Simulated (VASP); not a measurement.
# NaPt2 (Fd-3m) in VASP: notebook

The runs below take NaPt2 through single point, with r2SCAN.

Program: VASP 6.6.1. These are calculated values, not measurements. Logs are shortened: lines on timing, memory, paths and dates and some standing lists are left out, and cuts for length are marked.

## 1. The cell of the first run

Symmetry: Fd-3m, No. 227, cubic system. The conventional cell has a = 7.482 Å, b = 7.482 Å, c = 7.482 Å, α = 90.00°, β = 90.00°, γ = 90.00°. Na (site symmetry -43m) has 12 Pt at 3.10 Å and 4 Na at 3.24 Å within 4.1 Å. Pt (site symmetry -3m) has 6 Pt at 2.65 Å and 6 Na at 3.10 Å within 3.5 Å.

## 2. Single point, r2SCAN

Input file POSCAR:

```
NaPt2
1.0
    0.0000000000      3.7410000000      3.7410000000
    3.7410000000      0.0000000000      3.7410000000
    3.7410000000      3.7410000000      0.0000000000
Na Pt
2 4
Direct
    0.7500000000      0.7500000000      0.7500000000
    0.5000000000      0.5000000000      0.5000000000
    0.1250000000      0.1250000000      0.1250000000
    0.6250000000      0.1250000000      0.1250000000
    0.1250000000      0.1250000000      0.6250000000
    0.1250000000      0.6250000000      0.1250000000
```

Input file INCAR.step1:

```
PREC = Accurate
ENCUT = 520
ISMEAR = 0
SIGMA = 0.1
LREAL = False
LASPH = True
NELM = 60
NBANDS = 36
GGA = PE
ALGO = Normal
EDIFF = 1E-4
LWAVE = True
LCHARG = False
```

Input file INCAR.step2:

```
PREC = Accurate
ENCUT = 520
EDIFF = 1E-6
ISMEAR = 0
SIGMA = 0.1
LREAL = False
LASPH = True
NELM = 60
ALGO = Normal
ISIF = 2
LWAVE = False
LCHARG = False
METAGGA = R2SCAN
LMIXTAU = True
NBANDS = 36
ISTART = 1
```

Input file KPOINTS:

```
Automatic mesh
0
Gamma
  4 4 4
```

Potentials or basis: VASP PAW PBE potentials, release 64 (Na_pv, Pt).

Run with:

```
> cat potpaw_PBE.64/Na_pv/POTCAR potpaw_PBE.64/Pt/POTCAR > POTCAR
> cp INCAR.step1 INCAR
> mpirun -np 1 vasp_std > vasp.out
> cp INCAR.step2 INCAR
> mpirun -np 1 vasp_std > vasp.out
```

OUTCAR:

```text
PREC = Accurate
   ENCUT = 520
   EDIFF = 1E-6
   ISMEAR = 0
   LREAL = False
   LASPH = True
   NELM = 60
   ISIF = 2
   METAGGA = R2SCAN
   ISTART = 1

 ion  position               nearest neighbor table
   1  0.750  0.750  0.750-   4 3.10   5 3.10   6 3.10   3 3.10   4 3.10   6 3.10   3 3.10   4 3.10
                             5 3.10   3 3.10   5 3.10   6 3.10
   2  0.500  0.500  0.500-   3 3.10   5 3.10   6 3.10   3 3.10   4 3.10   5 3.10   3 3.10   4 3.10
                             6 3.10   4 3.10   5 3.10   6 3.10
   3  0.125  0.125  0.125-   4 2.65   5 2.65   6 2.65   5 2.65   6 2.65   4 2.65   2 3.10   1 3.10
                             2 3.10   1 3.10   2 3.10   1 3.10
   4  0.625  0.125  0.125-   3 2.65   5 2.65   6 2.65   3 2.65   5 2.65   6 2.65   1 3.10   2 3.10
                             1 3.10   2 3.10   1 3.10   2 3.10
   5  0.125  0.125  0.625-   3 2.65   3 2.65   4 2.65   6 2.65   6 2.65   4 2.65   1 3.10   2 3.10
                             2 3.10   1 3.10   2 3.10   1 3.10
   6  0.125  0.625  0.125-   3 2.65   5 2.65   3 2.65   4 2.65   5 2.65   4 2.65   1 3.10   1 3.10
                             2 3.10   1 3.10   2 3.10   2 3.10

  LATTYP: Found a face centered cubic cell.
 ALAT       =     7.4820000000

  Lattice vectors:

 A1 = (   0.0000000000,   3.7410000000,   3.7410000000)
 A2 = (   3.7410000000,   0.0000000000,   3.7410000000)
 A3 = (   3.7410000000,   3.7410000000,   0.0000000000)

Analysis of symmetry for initial positions (statically):
=====================================================================
 Subroutine PRICEL returns:
 Original cell was already a primitive cell.

 Routine SETGRP: Setting up the symmetry group for a
 face centered cubic supercell.

 Subroutine GETGRP returns: Found 48 space group operations
 (whereof 24 operations were pure point group operations)
 out of a pool of 48 trial point group operations.

The static configuration has the point symmetry T_d .
 The point group associated with its full space group is O_h .

Analysis of symmetry for dynamics (positions and initial velocities):
=====================================================================
 Subroutine PRICEL returns:
 Original cell was already a primitive cell.

 Routine SETGRP: Setting up the symmetry group for a
 face centered cubic supercell.

 Subroutine GETGRP returns: Found 48 space group operations
 (whereof 24 operations were pure point group operations)
 out of a pool of 48 trial point group operations.

The dynamic configuration has the point symmetry T_d .
 The point group associated with its full space group is O_h .

 Subroutine INISYM returns: Found 48 space group operations
 (whereof 24 operations are pure point group operations),
 and found     1 'primitive' translations

----------------------------------------------------------------------------------------

                                     Primitive cell

  volume of cell :     104.7112

  direct lattice vectors                    reciprocal lattice vectors
     0.000000000  3.741000000  3.741000000    -0.133654103  0.133654103  0.133654103
     3.741000000  0.000000000  3.741000000     0.133654103 -0.133654103  0.133654103
     3.741000000  3.741000000  0.000000000     0.133654103  0.133654103 -0.133654103

  length of vectors
     5.290572937  5.290572937  5.290572937     0.231495697  0.231495697  0.231495697

  position of ions in fractional coordinates (direct lattice)
     0.750000000  0.750000000  0.750000000
     0.500000000  0.500000000  0.500000000
     0.125000000  0.125000000  0.125000000
     0.625000000  0.125000000  0.125000000
     0.125000000  0.125000000  0.625000000
     0.125000000  0.625000000  0.125000000

  ion indices of the primitive-cell ions
   primitive index   ion index
                 1           1
                 2           2
                 3           3
                 4           4
                 5           5
                 6           6

----------------------------------------------------------------------------------------

 KPOINTS: Automatic mesh

Automatic generation of k-mesh.
 Grid dimensions read from file:
 generate k-points for:    4    4    4

 Generating k-lattice:

  Cartesian coordinates                     Fractional coordinates (reciprocal lattice)
    -0.033413526  0.033413526  0.033413526     0.250000000  0.000000000  0.000000000
     0.033413526 -0.033413526  0.033413526     0.000000000  0.250000000  0.000000000
     0.033413526  0.033413526 -0.033413526     0.000000000  0.000000000  0.250000000

  Length of vectors
     0.057873924  0.057873924  0.057873924

  Shift w.r.t. Gamma in fractional coordinates (k-lattice)
     0.000000000  0.000000000  0.000000000

 Subroutine IBZKPT returns following result:
 ===========================================

 Found      8 irreducible k-points:

 Following reciprocal coordinates:
            Coordinates               Weight
  0.000000  0.000000  0.000000      1.000000
  0.250000  0.000000  0.000000      8.000000
  0.500000  0.000000  0.000000      4.000000
  0.250000  0.250000  0.000000      6.000000
  0.500000  0.250000  0.000000     24.000000
 -0.250000  0.250000  0.000000     12.000000
  0.500000  0.500000  0.000000      3.000000
 -0.250000  0.500000  0.250000      6.000000
   k-points           NKPTS =      8   k-points in BZ     NKDIM =      8   number of bands    NBANDS=     36
   number of dos      NEDOS =    301   number of ions     NIONS =      6
   total plane-waves  NPLWV =  64000
   dimension x,y,z NGX =    40 NGY =   40 NGZ =   40
   dimension x,y,z NGXF=    80 NGYF=   80 NGZF=   80
   ions per type =               2   4
   NGX,Y,Z   is equivalent  to a cutoff of  12.57, 12.57, 12.57 a.u.
   NGXF,Y,Z  is equivalent  to a cutoff of  25.14, 25.14, 25.14 a.u.
 SYSTEM =  unknown system
   PREC   = accura    normal or accurate (medium, high low for compatibility)
   ISTART =      1    job   : 0-new  1-cont  2-samecut
   ICHARG =      0    charge: 1-file 2-atom 10-const
   ISPIN  =      1    spin polarized calculation?
   LNONCOLLINEAR =      F non collinear calculations
   LSORBIT =      F    spin-orbit coupling
   LASPH  =      T    aspherical Exc in radial PAW
   ENCUT  =  520.0 eV  38.22 Ry    6.18 a.u.   9.84  9.84  9.84*2*pi/ulx,y,z
   NELM   =     60;   NELMIN=  2; NELMDL=  0     # of ELM steps
   EDIFF  = 0.1E-05   stopping-criterion for ELM
   LREAL  =      F    real-space projection
   EDIFFG = 0.1E-04   stopping-criterion for IOM
   NSW    =      0    number of steps for IOM
   IBRION =     -1    ionic relax: 0-MD 1-quasi-New 2-CG
   NFREE  =      0    steps in history (QN), initial steepest desc. (CG)
   ISIF   =      2    stress and relaxation
   ISYM   =      2    0-nonsym 1-usesym 2-fastsym
   POTIM  = 0.5000    time-step for ionic-motion
   TEBEG  =    0.0;   TEEND  =   0.0 temperature during run
   PSTRESS=    0.0 pullay stress
   NELECT =      54.0000    total number of electrons
   NUPDOWN=      -1.0000    fix difference up-down
   EMIN   =  10.00;   EMAX   =-10.00  energy-range for DOS
   EFERMI =   0.00;   METHOD = LEGACY
   ISMEAR =     0;   SIGMA  =   0.10  broadening in eV -4-tet -1-fermi 0-gaus
   EFERMI_NEDOS =   21; number of points for ismear=-14 and -15
   IALGO  =     38    algorithm
   IMIX   =      4    mixing-type and parameters
     AMIX     =   0.40;   BMIX     =  1.00
     AMIX_MAG =   1.60;   BMIX_MAG =  1.00
  volume/ion in A,a.u.               =      17.45       117.77
  Fermi-wavevector in a.u.,A,eV,Ry     =   1.312830  2.480888 23.449936  1.723522
  Thomas-Fermi vector in A             =   2.443195
   LORBIT       =      0    0 simple, 1 ext, 2 COOP (PROOUT), +10 PAW based schemes
   METAGGA = R2SCAN    functional components
   LHFCALC =     F    Hartree Fock is set to
   AEXX    =    0.0000 exact exchange contribution
   IVDW    =     0    specifies the selected vdW correction
   LEPSILON=     F    determine dielectric tensor
   LRPA    =     F    only Hartree local field effects (RPA)
 non-spin polarized calculation
 Gauss-broadening in eV      SIGMA  =   0.10
  energy-cutoff  :      520.00
  volume of cell :      104.71
 maximum number of plane-waves:      2840
   NGX = 19   NGY = 19   NGZ = 19

 number of electron      54.0000011 magnetization

 Free energy of the ion-electron system (eV)
  ---------------------------------------------------
  ext. energy  EPLUGINS =         0.00000000
  ---------------------------------------------------
  free energy    TOTEN  =      -215.45759464 eV

  energy without entropy =     -215.44163974  energy(sigma->0) =     -215.44961719

 E-fermi :   5.9730     XC(G=0): -12.0443

 val. band max:        5.9508686271   @ k =   0.2500   0.0000   0.0000
 cond. band min:       6.0998554803   @ k =   0.2500   0.2500   0.0000
 fundamental gap:      0.1489868531
 Fermi energy:         5.9730245299

 k-point     1 :       0.0000    0.0000    0.0000
  band No.  band energies     occupation
      1     -17.8964      2.00000
      2     -17.8960      2.00000
      3     -17.8960      2.00000
      4     -17.8570      2.00000
      5     -17.8565      2.00000
      6     -17.8565      2.00000
[... 28 lines left out ...]
     35      13.2269      0.00000
     36      13.2269      0.00000

 k-point     2 :       0.2500    0.0000    0.0000
  band No.  band energies     occupation
      1     -17.8982      2.00000
      2     -17.8978      2.00000
      3     -17.8958      2.00000
      4     -17.8581      2.00000
      5     -17.8549      2.00000
      6     -17.8545      2.00000
[... 28 lines left out ...]
     35      13.7457      0.00000
     36      14.6844      0.00000
[... 193 lines left out ...]
     35      16.2989      0.00000
     36      16.2990      0.00000

 k-point     8 :      -0.2500    0.5000    0.2500
  band No.  band energies     occupation
      1     -17.9057      2.00000
      2     -17.9054      2.00000
      3     -17.8767      2.00000
      4     -17.8767      2.00000
      5     -17.8483      2.00000
      6     -17.8480      2.00000
[... 28 lines left out ...]
     35      16.9173      0.00000
     36      16.9175      0.00000

------------------------ aborting loop because EDIFF is reached ----------------------------------------

  FORCE on cell =-STRESS in cart. coord.  units (eV):
  Direction    XX          YY          ZZ          XY          YZ          ZX
  --------------------------------------------------------------------------------------
  -------------------------------------------------------------------------------------
  Total        1.2701189      1.2701189      1.2701189     -0.0000000     -0.0000000      0.0000000
  in kB       19.4339845     19.4339845     19.4339845     -0.0000000     -0.0000000      0.0000000
  external PRESSURE =      19.4339845 kB  Pullay stress =       0.0000000 kB

 VOLUME and BASIS-vectors are now :
 -----------------------------------------------------------------------------
  energy-cutoff  :      520.00
  volume of cell :      104.71
      direct lattice vectors                 reciprocal lattice vectors
     0.000000000  3.741000000  3.741000000    -0.133654103  0.133654103  0.133654103
     3.741000000  0.000000000  3.741000000     0.133654103 -0.133654103  0.133654103
     3.741000000  3.741000000  0.000000000     0.133654103  0.133654103 -0.133654103

 POSITION                                       TOTAL-FORCE (eV/Angst)
 -----------------------------------------------------------------------------------
      5.61150      5.61150      5.61150         0.000000      0.000000     -0.000000
      3.74100      3.74100      3.74100        -0.000000     -0.000000     -0.000000
      0.93525      0.93525      0.93525        -0.000000     -0.000000      0.000000
      0.93525      2.80575      2.80575        -0.000000     -0.000000      0.000000
      2.80575      2.80575      0.93525        -0.000000     -0.000000      0.000000
      2.80575      0.93525      2.80575        -0.000000     -0.000000      0.000000
 -----------------------------------------------------------------------------------
    total drift:                                0.000000     -0.000000      0.000000

  FREE ENERGIE OF THE ION-ELECTRON SYSTEM (eV)
  ---------------------------------------------------
  free  energy   TOTEN  =      -215.4575946413 eV

  energy  without entropy=     -215.4416397437  energy(sigma->0) =     -215.44961719
```

Wall time 3.9 min (1 thread of Oxide Virtual Turin-like, shared host); peak memory 0.23 GiB.

What came out:

```yaml
Free_energy: -215.4576 eV
Pressure: 1.9 GPa
Band_gap_on_the_k_mesh: zero (bands 27 and 28 overlap by 2.34 eV)
```

Caveat: the k points lie up to 0.36 Å⁻¹ apart, too coarse for converged energies and pressures of a metal; the PAW data sets were made with another functional, which shifts forces and pressure a little; spin-orbit coupling is left out, which moves the levels of the heavy elements.

## 3. Single point, r2SCAN

This run uses another cell than the first one, of 17.64 Å³/atom.

Edit POSCAR of step 2 so:

```diff
@@ -2,5 +2,5 @@
 1.0
-    0.0000000000      3.7410000000      3.7410000000
-    3.7410000000      0.0000000000      3.7410000000
-    3.7410000000      3.7410000000      0.0000000000
+    0.0000000000      3.7540410629      3.7540410629
+    3.7540410629      0.0000000000      3.7540410629
+    3.7540410629      3.7540410629      0.0000000000
 Na Pt
```

Input file INCAR.step1:

```
SYSTEM = NaPt2
  PREC = Accurate
  ENCUT = 520
  ISMEAR = 0
  SIGMA = 0.1
  LREAL = .FALSE.
  LASPH = .TRUE.
  NELM = 60
  NBANDS = 36
  GGA = PE
  ALGO = Normal
  EDIFF = 1E-4
  LWAVE = .TRUE.
  LCHARG = .FALSE.
```

Input file INCAR.step2:

```
SYSTEM = NaPt2
  PREC = Accurate
  ENCUT = 520
  EDIFF = 1E-7
  ISMEAR = 0
  SIGMA = 0.1
  LREAL = .FALSE.
  LASPH = .TRUE.
  NELM = 60
  ALGO = Normal
  ISIF = 2
  LWAVE = .FALSE.
  LCHARG = .FALSE.
  METAGGA = R2SCAN
  LMIXTAU = .TRUE.
  NBANDS = 36
  ISTART = 1
```

Input file KPOINTS:

```
regular mesh
0
G
  10 10 10
  0 0 0
```

Potentials or basis: VASP PAW PBE potentials, release 64 (Na_pv, Pt).

Run with:

```
> cat potpaw_PBE.64/Na_pv/POTCAR potpaw_PBE.64/Pt/POTCAR > POTCAR
> cp INCAR.step1 INCAR
> mpirun -np 1 vasp_std > vasp.out
> cp INCAR.step2 INCAR
> mpirun -np 1 vasp_std > vasp.out
```

Run time: 14 min. Hardware: 1 thread of Oxide Virtual Turin-like, shared host; peak memory 0.31 GiB.

The run converged. Its results:

- Free energy: -215.7979 eV
- Pressure: 0.1 GPa
- Band gap on the k mesh: zero (bands 27 and 28 overlap by 2.32 eV)

Levels at points of the mesh, in eV from the Fermi level:
| k point | band 24 | band 25 | band 26 | band 27 | band 28 | band 29 | band 30 | band 31 |
| --- | --- | --- | --- | --- | --- | --- | --- | --- |
| (0.00, 0.00, 0.00) | -0.85 | 1.39 | 1.42 | 1.42 | 1.42 | 2.26 | 2.26 | 2.26 |
| (0.50, 0.00, 0.00) | -1.15 | -1.13 | -0.85 | -0.85 | 1.42 | 2.20 | 3.48 | 3.48 |
| (0.50, 0.50, 0.00) | -2.20 | -1.12 | -1.12 | -0.91 | -0.91 | 2.66 | 2.66 | 3.23 |

Caveat: the PAW data sets were made with another functional, which shifts forces and pressure a little; spin-orbit coupling is left out, which moves the levels of the heavy elements.

The gap in the log of VASP goes by the Fermi energy; the results here count the filled bands.